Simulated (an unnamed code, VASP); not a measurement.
**Cross-check of ZnSe (Stilleite) between VASP and the unnamed code**

Wanted: the spread between two codes on one cell, functional and k mesh. The cell is taken from a series of runs on this material, whose earlier steps may have relaxed, scaled, displaced or heated it; both programs get it as it stands.

Program: the unnamed code. Level of theory: plane waves, with VASP 6.6.1 beside it; r2SCAN, spin-orbit coupling. Results are calculated unless marked as measured.

### Step 1. The structure

It takes space group F-43m (No. 216, cubic). The conventional cell has a = 5.667 Å, b = 5.667 Å, c = 5.667 Å, α = 90.00°, β = 90.00°, γ = 90.00°. Nearest to Zn lie 4 Se at 2.45 Å. Nearest to Se lie 4 Zn at 2.45 Å. Farther neighbours and most contacts between anions are not listed.

### Step 2. VASP: single point, r2SCAN, spin-orbit coupling, pair 1

A single point takes one fixed geometry, so differences don't come from the geometry; what else differs is listed under the comparison.

Lines of VASP's logs that name or quote its potential files are left out.

Contents of INCAR:

```
SYSTEM = ZnSe
PREC = Accurate
ENCUT = 550
EDIFF = 1E-06
NELM = 200
ISMEAR = 0
SIGMA = 0.02
LREAL = .FALSE.
ALGO = Normal
METAGGA = R2SCAN
LASPH = .TRUE.
LNONCOLLINEAR = .TRUE.
MAGMOM = 0 0 0 0 0 0
NBANDS = 30
GGA_COMPAT = .FALSE.
LSORBIT = .TRUE.
LORBIT = 11
LWAVE = .FALSE.
LCHARG = .FALSE.
ISIF = 2
EFERMI = MIDGAP
LMIXTAU = .TRUE.
KPAR = 2
```

Contents of POSCAR:

```
ZnSe
1.0
    0.0000000000      2.8334372954      2.8334372954
    2.8334372954      0.0000000000      2.8334372954
    2.8334372954      2.8334372954      0.0000000000
Zn Se
1 1
Direct
    0.0000000000      0.0000000000      0.0000000000
    0.7500000000      0.7500000000      0.7500000000
```

Contents of KPOINTS:

```
Automatic mesh
0
Gamma
6 6 6
0 0 0
```

PAW data sets: Zn and Se (PBE family, release 64).

On the command line:

```sh
$ mpirun -np 2 vasp_ncl
```

Numbers of over 12 decimals in the logs are rounded to 6 here.

The program printed:

```text
[banner, memory and clock lines left out]
running    2 mpi-ranks, on    1 nodes
 distrk:  each k-point on    1 cores,    2 groups
 distr:  one band on    1 cores,    1 groups

 POSCAR found type information on POSCAR ZnSe
 POSCAR found :  2 types and       2 ions
|                                                                             |
|               ----> ADVICE to this user running VASP <----                  |
|                                                                             |
|     You enforced a specific xc type in the INCAR file but a different       |
|     [... a line on the potential file left out ...]
|     I HOPE YOU KNOW WHAT YOU ARE DOING!                                     |
|                                                                             |

 LDA part: xc-table for (None), standard interpolation
 POSCAR, INCAR and KPOINTS ok, starting setup
 FFT: planning ... GRIDC
 FFT: planning ... GRID_SOFT
 FFT: planning ... GRID
 WAVECAR not read
 entering main loop
       N       E                     dE             d eps       ncg     rms          rms(c)
DAV:   1     0.108717221696E+03    0.10872E+03   -0.86082E+03  1320   0.146E+03
DAV:   2    -0.137820365100E+02   -0.12250E+03   -0.11482E+03  1320   0.343E+02
DAV:   3    -0.274018256627E+02   -0.13620E+02   -0.13432E+02  1544   0.107E+02
DAV:   4    -0.277070801788E+02   -0.30525E+00   -0.30470E+00  1490   0.163E+01
DAV:   5    -0.277084648416E+02   -0.13847E-02   -0.13846E-02  1504   0.107E+00    0.505E+00
DAV:   6    -0.248794668836E+02    0.28290E+01   -0.15318E+00  1582   0.369E+01    0.482E+00
DAV:   7    -0.248128363450E+02    0.66631E-01   -0.52274E-01  1374   0.127E+01    0.213E+00
DAV:   8    -0.248846006699E+02   -0.71764E-01   -0.15372E-01  1332   0.414E+00    0.675E-01
DAV:   9    -0.248339944440E+02    0.50606E-01   -0.14463E-01  1320   0.346E+00    0.276E-01
DAV:  10    -0.249231102745E+02   -0.89116E-01   -0.41839E-02  1326   0.185E+00    0.114E-01
DAV:  11    -0.249263601598E+02   -0.32499E-02   -0.17148E-03  1524   0.456E-01    0.700E-02
DAV:  12    -0.249261392552E+02    0.22090E-03   -0.55280E-04  1374   0.265E-01    0.307E-02
DAV:  13    -0.249266007422E+02   -0.46149E-03   -0.29980E-04  1338   0.193E-01    0.122E-02
DAV:  14    -0.249265951149E+02    0.56273E-05   -0.63198E-06  1544   0.304E-02    0.382E-03
DAV:  15    -0.249265925547E+02    0.25603E-05   -0.61709E-06  1406   0.359E-02    0.231E-03
DAV:  16    -0.249265984680E+02   -0.59133E-05   -0.21217E-06  1404   0.151E-02    0.288E-03
DAV:  17    -0.249265975198E+02    0.94816E-06   -0.56141E-07   976   0.140E-02
   1 F= -.24926598E+02 E0= -.24926598E+02  d E =0.000000E+00  mag=    -0.0000    -0.0000    -0.0000
```

From OUTCAR (step 2):

```text
ion  position               nearest neighbor table
   1  0.000  0.000  0.000-   2 2.45   2 2.45   2 2.45   2 2.45
   2  0.750  0.750  0.750-   1 2.45   1 2.45   1 2.45   1 2.45

  LATTYP: Found a face centered cubic cell.
 ALAT       =     5.6668745908

 Subroutine GETGRP returns: Found 24 space group operations
 (whereof 24 operations were pure point group operations)

The static configuration has the point symmetry T_d .

 Found     22 irreducible k-points:

   k-points           NKPTS =     22   k-points in BZ     NKDIM =     22   number of bands    NBANDS=     30

   dimension x,y,z NGX =    32 NGY =   32 NGZ =   32
   dimension x,y,z NGXF=    64 NGYF=   64 NGZF=   64

   ENCUT  =  550.0 eV  40.42 Ry    6.36 a.u.   7.66  7.66  7.66*2*pi/ulx,y,z

   NELECT =      18.0000    total number of electrons

 k-points in reciprocal lattice and weights: Automatic mesh
   0.00000000  0.00000000  0.00000000       0.005
   0.16666667  0.00000000  0.00000000       0.019
  -0.16666667  0.00000000  0.00000000       0.019
   0.33333333  0.00000000  0.00000000       0.019
  -0.33333333  0.00000000  0.00000000       0.019
   0.50000000  0.00000000  0.00000000       0.019
   0.16666667  0.16666667  0.00000000       0.028
   0.33333333  0.16666667  0.00000000       0.056
  -0.33333333 -0.16666667  0.00000000       0.056
[...]
-0.33333333  0.33333333  0.16666667       0.111
  -0.33333333  0.50000000  0.16666667       0.056

 average (electrostatic) potential at core
       1 -42.6585       2 -60.4079

 E-fermi :   2.2998

 k-point     1 :       0.0000    0.0000    0.0000
  band No.  band energies     occupation
    ...
     14       1.0560      1.00000
     15       1.4278      1.00000
     16       1.4278      1.00000
     17       1.4278      1.00000
     18       1.4278      1.00000
     19       3.1719      0.00000
     20       3.1719      0.00000
     21       7.5233      0.00000
     22       7.5233      0.00000
     23       7.6636      0.00000
    ...

 k-point     2 :       0.1667    0.0000    0.0000
  band No.  band energies     occupation
    ...
     14      -0.5606      1.00000
     15       0.9363      1.00000
     16       0.9363      1.00000
     17       1.1619      1.00000
     18       1.1741      1.00000
     19       4.3788      0.00000
     20       4.3788      0.00000
     21       7.6766      0.00000
     22       7.6766      0.00000
     23       7.9828      0.00000
    ...

 k-point     3 :      -0.1667    0.0000    0.0000
  band No.  band energies     occupation
    ...
     14      -0.5606      1.00000
     15       0.9363      1.00000
     16       0.9363      1.00000
     17       1.1619      1.00000
     18       1.1741      1.00000
     19       4.3788      0.00000
     20       4.3788      0.00000
     21       7.6766      0.00000
     22       7.6766      0.00000
     23       7.9828      0.00000
    ...

  Total        0.0231328      0.0231328      0.0231328      0.0000000     -0.0000000     -0.0000000
  in kB        0.8146437      0.8146437      0.8146437      0.0000000     -0.0000000     -0.0000000
  external PRESSURE =       0.8146437 kB  Pullay stress =       0.0000000 kB

  energy-cutoff  :      550.00
  volume of cell :       45.50
      direct lattice vectors                 reciprocal lattice vectors
     0.000000000  2.833437295  2.833437295    -0.176464113  0.176464113  0.176464113
     2.833437295  0.000000000  2.833437295     0.176464113 -0.176464113  0.176464113
     2.833437295  2.833437295  0.000000000     0.176464113  0.176464113 -0.176464113

 POSITION                                       TOTAL-FORCE (eV/Angst)
 -----------------------------------------------------------------------------------
      0.00000      0.00000      0.00000         0.000000      0.000000      0.000000
      4.25016      4.25016      4.25016        -0.000000     -0.000000     -0.000000
 -----------------------------------------------------------------------------------
    total drift:                                0.000000      0.000000      0.000000

  FREE ENERGIE OF THE ION-ELECTRON SYSTEM (eV)
  ---------------------------------------------------
  free  energy   TOTEN  =       -24.9265975198 eV

  energy  without entropy=      -24.9265975198  energy(sigma->0) =      -24.92659752

 Spin-Orbit-Coupling matrix elements
 Ion:    1  E_soc:     -0.0082122
 Ion:    2  E_soc:     -0.0346037

 total charge
# of ion       s       p       d       tot
------------------------------------------
    1        0.511   0.444   9.803  10.758
    2        1.430   2.484   0.030   3.944
--------------------------------------------------
tot          1.941   2.928   9.833  14.702

 magnetization (x)
# of ion       s       p       d       tot
------------------------------------------
    1        0.000   0.000  -0.000   0.000
    2       -0.000   0.000   0.000  -0.000
--------------------------------------------------
tot          0.000   0.000  -0.000   0.000

 magnetization (y)
# of ion       s       p       d       tot
------------------------------------------
    1        0.000   0.000  -0.000  -0.000
    2        0.000   0.000  -0.000  -0.000
--------------------------------------------------
tot          0.000   0.000  -0.000  -0.000

 magnetization (z)
# of ion       s       p       d       tot
------------------------------------------
    1        0.000   0.000  -0.000   0.000
    2       -0.000   0.000   0.000  -0.000
--------------------------------------------------
tot          0.000   0.000  -0.000   0.000

[... 3 further parts left out ...]
```

The run ends at a pressure of 0.08 GPa.

### Step 3. The unnamed code: single point, r2SCAN, spin-orbit coupling, pair 1

The unnamed code runs on its PAW fully relativistic soft_1 files.

The same cell, functional, mesh and smearing now go to the unnamed code, which takes its cutoff from its data sets.

Contents of input.yaml:

```yaml
crystal:
  lattice:
    - [0.0, 2.8334372954, 2.8334372954]
    - [2.8334372954, 0.0, 2.8334372954]
    - [2.8334372954, 2.8334372954, 0.0]
  atoms:
    - { symbol: Zn, position: [0.0, 0.0, 0.0] }
    - { symbol: Se, position: [0.75, 0.75, 0.75] }
kpoints:
  mp_grid: { grid: [6, 6, 6] }
hamiltonian:
  xc: r2scan
  pseudopotentials: { kind: paw_fr, paw: { folder: soft_1 } }
scf:
  occupations: { method: gaussian, width: 0.02 }
output:
  forces: true
  stress: true
  eigenvalues: true
magnetization:
  noncollinear: true
  spin_orbit: true
```

On the command line:

```sh
$ dft run input.yaml --threads 4 --pin off --max-ram 9216MiB --backend cpu --events-out ev --progress --plain --runs-dir out
```

The program printed:

```text
Engine: dft, x86_64-unknown-linux-gnu
Pseudopotentials: kind: paw_fr
Pseudopotential: Zn, paw, valence charge 12, recommended cutoff 500 eV (meta_gga), soft_1/Zn.paw
Pseudopotential: Se, paw, valence charge 16, recommended cutoff 500 eV (meta_gga), soft_1/Se.paw
Functional definition: r2SCAN
  parameter k0 = 0.174
  parameter k1 = 0.065
  parameter a1 = 4.9479
  exchange = r2scan_x(k0 = k0, k1 = k1, a1 = a1)
  correlation = r2scan_c
non-collinear run that drives no moment, with spin-orbit: no starting moment large enough to seed its density (crystal.atoms[].spin), no starting occupations that ask for one, no magnetisation constraint and no magnetic field, so the semilocal B_xc is pinned to zero
Crystal: 2 atoms, lattice volume = 45.496 Å³
Basis set: ecut = 500 eV, 1139 PW (Γ), exchange–correlation on 120×120×120 points (64 copies of the dense FFT grid, shifted against one another)
Bands: 36, of which v1, the nominal top of the filled ones, is band 28 counted from 1 (27 counted from 0)
Symmetry: 24 space group operations + 24 with time reversal
Magnetic group: BNS 216.75 (UNI 1577), of the structure as read, at distance tolerance 3.6e-5 Å
k-points: 16 of 216 (time reversal used)
Projection manifold: j_resolved (fully-relativistic pseudo-atomic orbitals)
Non-local potential: Zn, projectors of the file, resolved by j, l = 0: 2, l = 1: 4, l = 2: 6, l = 3: 2
Non-local potential: Se, projectors of the file, resolved by j, l = 0: 2, l = 1: 4, l = 2: 6, l = 3: 2
PAW form: soft (Blöchl's): semilocal exchange-correlation on the pseudo side does not see the compensation charge
PAW frozen core: Zn, regenerated for the run's functional (the file was generated under x = pbe(κ = 0.804, μ = 0.219515), c = pbe(β = 0.066725))
PAW frozen core: Se, regenerated for the run's functional (the file was generated under x = pbe(κ = 0.804, μ = 0.219515), c = pbe(β = 0.066725))
PAW one-centre angular grid: Zn, 590 points (default); XC on 224 Gauss nodes
PAW one-centre angular grid: Se, 590 points (default); XC on 283 of its mesh's 2701 points in the sphere
Initial density: superposition of atomic densities (chi_scale 0.1, normalization cell, long waves kept (reshape's long-wave potential 0.00 eV rms))
Initial wavefunctions: pseudopotential atomic-orbital guess
Functional: x = r2scan, c = r2scan; τ floored in thin density (d = 2e-4 eV/Å³)
SCF iter   1: F=—  HF=-8800.323850 eV  |F-HF|=—  |Δ(HF+E_count)|=         —  Δρ=7.26e-2  dr2=1.32e0  dr2_τ=1.48e-3  dr2_m=0.00e0 (ungated)  ethr=3.10e-3  |M|=0.00e0 ∫|m|=0.00e0 μB  |m|>n=0.0e0 m-floor=0.0e0 τ_xc=0.0e0  β_m=0.30  ⟨swp⟩=9.2  Hψ=3749  notcnv=0
preconditioner: auto → none  [insulator: Δε(μ)=1.495 eV  Ē_g=13.619 eV  σ=0.020 eV  W_gap=1.00  n_scr=14 (ndim 8)  ℏωp=23.4 eV  f_vac=0.057  D(μ)=0.00/eV (n_scr^D=0)  ε∞_Penn≈3.9]
SCF iter   2: F=—  HF=-8800.013879 eV  |F-HF|=—  |Δ(HF+E_count)|=   3.10e-1  Δρ=2.74e-2  dr2=1.80e-1  dr2_τ=5.04e-4  dr2_m=0.00e0 (ungated)  ethr=3.10e-3  |M|=0.00e0 ∫|m|=0.00e0 μB  |m|>n=0.0e0 m-floor=0.0e0 τ_xc=0.0e0  β_m=0.36  ⟨swp⟩=2.1  Hψ=1036  notcnv=0  defer=56
SCF iter   3: F=—  HF=-8799.997457 eV  |F-HF|=—  |Δ(HF+E_count)|=   1.64e-2  Δρ=1.32e-2  dr2=4.17e-2  dr2_τ=8.92e-5  dr2_m=0.00e0 (ungated)  ethr=6.43e-4  |M|=0.00e0 ∫|m|=0.00e0 μB  |m|>n=0.0e0 m-floor=0.0e0 τ_xc=0.0e0  β_m=0.52  ⟨swp⟩=2.1  Hψ=754  notcnv=0  defer=56
SCF iter   4: F=—  HF=-8799.994082 eV  |F-HF|=—  |Δ(HF+E_count)|=   3.37e-3  Δρ=1.74e-3  dr2=8.12e-4  dr2_τ=4.84e-6  dr2_m=0.00e0 (ungated)  ethr=1.49e-4  |M|=0.00e0 ∫|m|=0.00e0 μB  |m|>n=0.0e0 m-floor=0.0e0 τ_xc=0.0e0  β_m=0.64  ⟨swp⟩=2.1  Hψ=876  notcnv=0  defer=56
SCF iter   5: F=—  HF=-8799.994722 eV  |F-HF|=—  |Δ(HF+E_count)|=   6.40e-4  Δρ=5.69e-4  dr2=1.37e-4  dr2_τ=8.94e-7  dr2_m=0.00e0 (ungated)  ethr=2.90e-6  |M|=0.00e0 ∫|m|=0.00e0 μB  |m|>n=0.0e0 m-floor=0.0e0 τ_xc=0.0e0  β_m=0.66  ⟨swp⟩=2.8  Hψ=1017  notcnv=0  defer=56
SCF iter   6: F=—  HF=-8799.994734 eV  |F-HF|=—  |Δ(HF+E_count)|=   1.15e-5  Δρ=1.03e-4  dr2=2.51e-6  dr2_τ=3.12e-8  dr2_m=0.00e0 (ungated)  ethr=4.89e-7  |M|=0.00e0 ∫|m|=0.00e0 μB  |m|>n=0.0e0 m-floor=0.0e0 τ_xc=0.0e0  β_m=0.60  ⟨swp⟩=2.0  Hψ=968  notcnv=0  defer=56
SCF iter   7: F=—  HF=-8799.994732 eV  |F-HF|=—  |Δ(HF+E_count)|=   1.65e-6  Δρ=1.47e-5  dr2=8.43e-8  dr2_τ=4.65e-10  dr2_m=0.00e0 (ungated)  ethr=3.57e-10  |M|=0.00e0 ∫|m|=0.00e0 μB  |m|>n=0.0e0 m-floor=0.0e0 τ_xc=0.0e0  β_m=0.75  ⟨swp⟩=9.5  Hψ=3377  notcnv=0
SCF iter   8: F=-8799.994732 eV  HF=-8799.994732 eV  |F-HF|=2.81e-9  |Δ(HF+E_count)|=   9.40e-9  Δρ=3.35e-6  dr2=2.06e-9  dr2_τ=2.02e-11  dr2_m=0.00e0 (ungated)  ethr=3.01e-10  |M|=0.00e0 ∫|m|=0.00e0 μB  |m|>n=0.0e0 m-floor=0.0e0 τ_xc=0.0e0  ⟨swp⟩=2.2  Hψ=2081  notcnv=0
SCF 1 converged in 8 iterations: F = -8799.994732 eV  dr2 = 2.06e-9
  greatest PAW one-centre occupation: 0.999 electrons in one spin orbital (limit 2), on the Se atom at site 1 (counted from 0), in its partial waves of l = 2
SCF converged after 8 iterations
Magnetization: |M| = 0.0000 μB,  M = (+0.0000, +0.0000, +0.0000) μB
Absolute magnetization: 0.0000 μB (∫|m|)
  site 0: m = (+0.0000, +0.0000, +0.0000) μB, |m| = 0.0000 μB  (R = 1.01 Å)
  site 1: m = (+0.0000, +0.0000, +0.0000) μB, |m| = 0.0000 μB  (R = 1.01 Å)
Free energy (F): -8799.994732 eV
Harris-Foulkes:  -8799.994732 eV  (|F-HF|=2.81e-9)
Internal energy: -8799.994732 eV  (E = F + TS)
E sigma→0 (E₀):  -8799.994732 eV
Fermi energy:    7.225738 eV
--- Per-component energies (eV) ---
  E_band       = -406.492545
  E_kinetic    = 257.117253
  E_local      = -4847.759989  (includes V_loc(G=0)·N_el)
  E_nonlocal   = 473.095951
  E_hartree    = 2244.645985
  E_xc         = -150.567214
  E_vxc        = -148.247518  (∫ρ·V_xc dr)
  E_paw        = -4053.318304  (= ΣΔE_a)
  E_vpaw       = -637.385131  (= ΣTr[D̂ρ^β])
  E_aug_tail   = 0.000076  (compensation charges beyond the density's cutoff)
  E_vtau       = 7.393983  (kinetic-family band-sum trace: ∫τ·v_τ [+ j·A + Jᵃ·Aᵃ] dr)
  E_ewald      = -2721.291150
  E_core_change = -1.917341  (= ΣΔE_core)
  E_smearing   = -0.000000  (= −TS)
  E_closure    = 0.000000  (closes the sum)
  Σ components = -8799.994732   (vs F -8799.994732, Δ=0.00e0)
--- Forces (eV/Å), atoms counted from 1 ---
  atom   1  Zn    -0.00000000    -0.00000000    -0.00000000
  atom   2  Se     0.00000000    -0.00000000     0.00000000
  max |Σ_I F_I| component: 1.73e-16 eV/Å
--- Stress (GPa, compression-positive) ---
       -0.006977       0.000000      -0.000000
        0.000000      -0.006977       0.000000
       -0.000000       0.000000      -0.006977
  P = ⅓ Tr σ = -0.0070 GPa (-0.070 kbar)
--- Band table (eV; the first three rows and the last of 16) ---
  k-point 0: bands = [... 24 lower, 6.3563, 6.3563, 6.3563, 6.3563, 8.0950, 8.0950, 12.4572, 12.4572, ... 4 higher]
  k-point 1: bands = [... 24 lower, 5.8645, 5.8645, 6.0903, 6.1024, 9.3003, 9.3003, 12.6045, 12.6045, ... 4 higher]
  k-point 2: bands = [... 24 lower, 5.4271, 5.4271, 5.6480, 5.6599, 9.4283, 9.4283, 13.1807, 13.1807, ... 4 higher]
  k-point 15: bands = [... 24 lower, 3.4469, 3.5839, 3.6701, 3.6744, 11.0620, 11.0833, 11.4575, 11.5532, ... 4 higher]
```

Wall time 20 s (4 threads of AMD EPYC (Zen 3), shared host); peak memory 0.7 GiB.

The run ends at a pressure of -0.01 GPa.

### Step 4. Differences

Known differences besides the potentials themselves: spin-orbit coupling enters by fully relativistic files in the unnamed code and inside the spheres in VASP; VASP keeps PBE cores, the unnamed code makes them for the functional; the data sets hold 28 valence electrons in the unnamed code (on its PAW fully relativistic soft_1 files) and 18 in VASP; the cutoff is 500 eV in the unnamed code and 550 eV in VASP. Total energies have different zeros and are not compared.

The two programs side by side:

```tsv
quantity	unnamed code	VASP	difference
pressure (GPa)	-0.01	0.08	-0.09
gap on the k mesh (eV)	1.739	1.744	-0.005
```

A gap on the mesh is an upper bound, since the band edges may lie between its points.

(Part 1 of 2 ends here.)

[Lines on the potential files, build, host, timing and source positions are cut from VASP's logs without a mark.]

[Logs are printed without paths, hosts, clocks, repeated set-up lines and the standing remarks that a program may print on its own settings, such as how far it seeks lower states.]

[Hosts, paths, dates, database ids (printed as entryN), source tags and the programs' standing remarks are cut or masked in the printed files.]

[VASP runs that did not converge can be left out without a line of their own.]
